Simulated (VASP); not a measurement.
# TiOs (Pm-3m) in VASP: notebook

TiOs is run at these levels: r2SCAN; tasks: single point, relaxation of cell and atoms.

All numbers are computed with VASP 6.6.1; they aren't measurements. Logs are shortened: lines on timing, memory, paths and dates and some standing lists are left out, and cuts for length are marked.

### 1 The cell of the first run

Symmetry: Pm-3m, No. 221, cubic system. Conventional cell: a = 3.080 Å, b = 3.080 Å, c = 3.080 Å, α = 90.00°, β = 90.00°, γ = 90.00°. Ti (site symmetry m-3m) has 8 Os at 2.67 Å and 6 Ti at 3.08 Å within 3.5 Å. Within 3.5 Å of Os (site symmetry m-3m) lie 8 Ti at 2.67 Å and 6 Os at 3.08 Å.

### 2 Single point, r2SCAN

POSCAR reads:

```
TiOs
1.0
    3.0800000000      0.0000000000      0.0000000000
    0.0000000000      3.0800000000      0.0000000000
    0.0000000000      0.0000000000      3.0800000000
Ti Os
1 1
Direct
    0.5000000000      0.5000000000      0.5000000000
    0.0000000000      0.0000000000      0.0000000000
```

INCAR.step1 reads:

```
ALGO = Normal
EDIFF = 1E-4
ENCUT = 520
GGA = PE
ISMEAR = -1
LASPH = T
LCHARG = F
LREAL = F
LWAVE = T
NBANDS = 17
NELM = 60
PREC = Accurate
SIGMA = 0.1
```

INCAR.step2 reads:

```
ALGO = Normal
EDIFF = 1E-6
ENCUT = 520
ISIF = 2
ISMEAR = -1
ISTART = 1
LASPH = T
LCHARG = F
LMIXTAU = T
LREAL = F
LWAVE = F
METAGGA = R2SCAN
NBANDS = 17
NELM = 60
PREC = Accurate
SIGMA = 0.1
```

KPOINTS reads:

```
k-points
0
Gamma
  10 10 10
```

Potentials or basis: VASP PAW PBE potentials, release 64 (Ti_sv, Os).

The run is started by

```console
cat potpaw_PBE.64/Ti_sv/POTCAR potpaw_PBE.64/Os/POTCAR > POTCAR
cp INCAR.step1 INCAR
mpirun -np 1 vasp_std > vasp.out
cp INCAR.step2 INCAR
mpirun -np 1 vasp_std > vasp.out
```

OUTCAR:

```text
EDIFF = 1E-6
   ENCUT = 520
   ISIF = 2
   ISMEAR = -1
   ISTART = 1
   LASPH = T
   LREAL = F
   METAGGA = R2SCAN
   NELM = 60
   PREC = Accurate

 ion  position               nearest neighbor table
   1  0.500  0.500  0.500-   2 2.67   2 2.67   2 2.67   2 2.67   2 2.67   2 2.67   2 2.67   2 2.67

   2  0.000  0.000  0.000-   1 2.67   1 2.67   1 2.67   1 2.67   1 2.67   1 2.67   1 2.67   1 2.67

  LATTYP: Found a simple cubic cell.
 ALAT       =     3.0800000000

  Lattice vectors:

 A1 = (   3.0800000000,   0.0000000000,   0.0000000000)
 A2 = (   0.0000000000,   3.0800000000,   0.0000000000)
 A3 = (   0.0000000000,   0.0000000000,   3.0800000000)

Analysis of symmetry for initial positions (statically):
=====================================================================
 Subroutine PRICEL returns:
 Original cell was already a primitive cell.

 Routine SETGRP: Setting up the symmetry group for a
 simple cubic supercell.

 Subroutine GETGRP returns: Found 48 space group operations
 (whereof 48 operations were pure point group operations)
 out of a pool of 48 trial point group operations.

The static configuration has the point symmetry O_h .

Analysis of symmetry for dynamics (positions and initial velocities):
=====================================================================
 Subroutine PRICEL returns:
 Original cell was already a primitive cell.

 Routine SETGRP: Setting up the symmetry group for a
 simple cubic supercell.

 Subroutine GETGRP returns: Found 48 space group operations
 (whereof 48 operations were pure point group operations)
 out of a pool of 48 trial point group operations.

The dynamic configuration has the point symmetry O_h .

 Subroutine INISYM returns: Found 48 space group operations
 (whereof 48 operations are pure point group operations),
 and found     1 'primitive' translations

----------------------------------------------------------------------------------------

                                     Primitive cell

  volume of cell :      29.2181

  direct lattice vectors                    reciprocal lattice vectors
     3.080000000  0.000000000  0.000000000     0.324675325  0.000000000  0.000000000
     0.000000000  3.080000000  0.000000000     0.000000000  0.324675325  0.000000000
     0.000000000  0.000000000  3.080000000     0.000000000  0.000000000  0.324675325

  length of vectors
     3.080000000  3.080000000  3.080000000     0.324675325  0.324675325  0.324675325
[... 79 lines left out ...]
   ENCUT  =  520.0 eV  38.22 Ry    6.18 a.u.   5.73  5.73  5.73*2*pi/ulx,y,z
   NELM   =     60;   NELMIN=  2; NELMDL=  0     # of ELM steps
   EDIFF  = 0.1E-05   stopping-criterion for ELM
   LREAL  =      F    real-space projection
   EDIFFG = 0.1E-04   stopping-criterion for IOM
   NSW    =      0    number of steps for IOM
   IBRION =     -1    ionic relax: 0-MD 1-quasi-New 2-CG
   NFREE  =      0    steps in history (QN), initial steepest desc. (CG)
   ISIF   =      2    stress and relaxation
   ISYM   =      2    0-nonsym 1-usesym 2-fastsym
   POTIM  = 0.5000    time-step for ionic-motion
   TEBEG  =    0.0;   TEEND  =   0.0 temperature during run
   PSTRESS=    0.0 pullay stress
   NELECT =      20.0000    total number of electrons
   NUPDOWN=      -1.0000    fix difference up-down
   EMIN   =  10.00;   EMAX   =-10.00  energy-range for DOS
   EFERMI =   0.00;   METHOD = LEGACY
   ISMEAR =    -1;   SIGMA  =   0.10  broadening in eV -4-tet -1-fermi 0-gaus
   EFERMI_NEDOS =   21; number of points for ismear=-14 and -15
   IALGO  =     38    algorithm
   IMIX   =      4    mixing-type and parameters
     AMIX     =   0.40;   BMIX     =  1.00
     AMIX_MAG =   1.60;   BMIX_MAG =  1.00
  volume/ion in A,a.u.               =      14.61        98.59
  Fermi-wavevector in a.u.,A,eV,Ry     =   1.442782  2.726463 28.322167  2.081621
  Thomas-Fermi vector in A             =   2.561264
   LORBIT       =      0    0 simple, 1 ext, 2 COOP (PROOUT), +10 PAW based schemes
   METAGGA = R2SCAN    functional components
   LHFCALC =     F    Hartree Fock is set to
   AEXX    =    0.0000 exact exchange contribution
   IVDW    =     0    specifies the selected vdW correction
   LEPSILON=     F    determine dielectric tensor
   LRPA    =     F    only Hartree local field effects (RPA)
 non-spin polarized calculation
  energy-cutoff  :      520.00
  volume of cell :       29.22
 maximum number of plane-waves:       840
 NGX is ok and might be reduce to    24
   NGX = 11   NGY = 11   NGZ = 11

 number of electron      20.0000006 magnetization

 Free energy of the ion-electron system (eV)
  ---------------------------------------------------
  ext. energy  EPLUGINS =         0.00000000
  ---------------------------------------------------
  free energy    TOTEN  =       -67.63151231 eV

  energy without entropy =      -67.61990375  energy(sigma->0) =      -67.62570803

 E-fermi :   9.4098     XC(G=0): -14.2407

 val. band max:        9.3957622236   @ k =   0.4000   0.1000   0.0000
 cond. band min:       9.4853880455   @ k =   0.5000   0.1000   0.1000
 fundamental gap:      0.0896258219
 Fermi energy:         9.4098069545

 k-point     1 :       0.0000    0.0000    0.0000
  band No.  band energies     occupation
      1     -50.0522      2.00000
      2     -25.1457      2.00000
      3     -25.1457      2.00000
      4     -25.1457      2.00000
      5       0.3546      2.00000
      6       3.8959      2.00000
[... 457 lines left out ...]
      4     -25.1605      2.00000
      5       2.4839      2.00000
      6       5.0110      2.00000
[... 9 lines left out ...]
     16      15.3921      0.00000
     17      21.7986      0.00000

 [... further k-points ...]

------------------------ aborting loop because EDIFF is reached ----------------------------------------

  FORCE on cell =-STRESS in cart. coord.  units (eV):
  Direction    XX          YY          ZZ          XY          YZ          ZX
  --------------------------------------------------------------------------------------
  -------------------------------------------------------------------------------------
  Total        0.1529333      0.1529333      0.1529333      0.0000000      0.0000000     -0.0000000
  in kB        8.3861071      8.3861071      8.3861071      0.0000000      0.0000000     -0.0000000
  external PRESSURE =       8.3861071 kB  Pullay stress =       0.0000000 kB

 VOLUME and BASIS-vectors are now :
 -----------------------------------------------------------------------------
  energy-cutoff  :      520.00
  volume of cell :       29.22
      direct lattice vectors                 reciprocal lattice vectors
     3.080000000  0.000000000  0.000000000     0.324675325  0.000000000  0.000000000
     0.000000000  3.080000000  0.000000000     0.000000000  0.324675325  0.000000000
     0.000000000  0.000000000  3.080000000     0.000000000  0.000000000  0.324675325

 POSITION                                       TOTAL-FORCE (eV/Angst)
 -----------------------------------------------------------------------------------
      1.54000      1.54000      1.54000         0.000000      0.000000      0.000000
      0.00000      0.00000      0.00000         0.000000      0.000000      0.000000
 -----------------------------------------------------------------------------------
    total drift:                                0.000000      0.000000     -0.000000

  FREE ENERGIE OF THE ION-ELECTRON SYSTEM (eV)
  ---------------------------------------------------
  free  energy   TOTEN  =       -67.6315123128 eV

  energy  without entropy=      -67.6199037457  energy(sigma->0) =      -67.62570803
```

Run time: 90 s. Hardware: 1 thread of Oxide Virtual Turin-like, shared host; peak memory 0.13 GiB.

Results:

```yaml
Free_energy: -67.6315 eV
Pressure: 0.8 GPa
Band_gap_on_the_k_mesh: zero (bands 10 and 11 overlap by 1.20 eV)
```

Caveat: the PAW data sets were made with another functional, which shifts forces and pressure a little; spin-orbit coupling is left out, which moves the levels of the heavy elements.

### 3 Relaxation of cell and atoms, r2SCAN

POSCAR is that of step 2.

INCAR.step1 reads:

```
  ALGO = Normal
  EDIFF = 1E-4
  ENCUT = 600
  GGA = PE
  ISMEAR = -1
  LASPH = T
  LCHARG = F
  LREAL = F
  LWAVE = T
  NELM = 80
  PREC = Accurate
  SIGMA = 0.1
```

INCAR.step2 reads:

```
  ALGO = Normal
  EDIFF = 1E-7
  EDIFFG = -0.002
  ENCUT = 600
  IBRION = 2
  ISIF = 3
  ISMEAR = -1
  ISTART = 1
  LASPH = T
  LCHARG = F
  LMIXTAU = T
  LREAL = F
  LWAVE = F
  METAGGA = R2SCAN
  NELM = 80
  NSW = 100
  PREC = Accurate
  SIGMA = 0.1
```

KPOINTS is that of step 2.

Potentials or basis: VASP PAW PBE potentials, release 64 (Ti_sv, Os).

The run is started by

```console
cat potpaw_PBE.64/Ti_sv/POTCAR potpaw_PBE.64/Os/POTCAR > POTCAR
cp INCAR.step1 INCAR
mpirun -np 1 vasp_std > vasp.out
cp INCAR.step2 INCAR
mpirun -np 1 vasp_std > vasp.out
```

It took 4.7 min on 1 thread of Oxide Virtual Turin-like, shared host; peak memory 0.16 GiB.

The run converged. Its results:

```yaml
Free_energy: -67.6315 eV
Relaxed_volume: 14.66 Å³/atom
Relaxed_cell: a = 3.083 Å, b = 3.083 Å, c = 3.083 Å, α = 90.00°, β = 90.00°, γ = 90.00°
Space_group_after_relaxing_to_0.1_Å: Pm-3m (No. 221)
Energy_gained_by_relaxing: 0.1 meV/atom
Ionic_steps: 3
Pressure_after_relaxing: 0.0 GPa
Band_gap_on_the_k_mesh: zero (bands 10 and 11 overlap by 1.18 eV)
```

Step by step:
```tsv
step	energy change (eV)	largest force (eV/Å)	pressure (GPa)	volume (Å³)
1	0.0000	0.0000	0.91	29.22
2	0.0015	0.0000	-2.22	29.57
3	-0.0003	0.0000	0.01	29.32
```

Final structure:
```cif
data_structure
_symmetry_space_group_name_H-M 'P 1'
_symmetry_Int_Tables_number 1
_cell_length_a 3.0835
_cell_length_b 3.0835
_cell_length_c 3.0835
_cell_angle_alpha 90.000
_cell_angle_beta 90.000
_cell_angle_gamma 90.000
_cell_volume 29.32
loop_
_atom_site_label
_atom_site_type_symbol
_atom_site_fract_x
_atom_site_fract_y
_atom_site_fract_z
_atom_site_occupancy
Ti1 Ti 0.50000 0.50000 0.50000 1
Os1 Os 0.00000 0.00000 0.00000 1
```

Levels at points of the mesh, in eV from the Fermi level:
```csv
k point,band 8,band 9,band 10,band 11,band 12,band 13
"(0.00, 0.00, 0.00)",-1.49,-1.49,-1.49,2.03,2.03,3.72
"(0.50, 0.00, 0.00)",-1.88,-1.88,-0.82,-0.28,0.65,0.65
"(0.50, 0.50, 0.00)",-3.41,0.73,0.73,1.21,1.35,2.28
"(0.50, 0.50, 0.50)",-1.71,-1.71,-1.71,1.47,1.47,3.20
```

Caveat: the PAW data sets were made with another functional, which shifts forces and pressure a little; spin-orbit coupling is left out, which moves the levels of the heavy elements. Zero-point motion and thermal expansion aren't in these numbers.
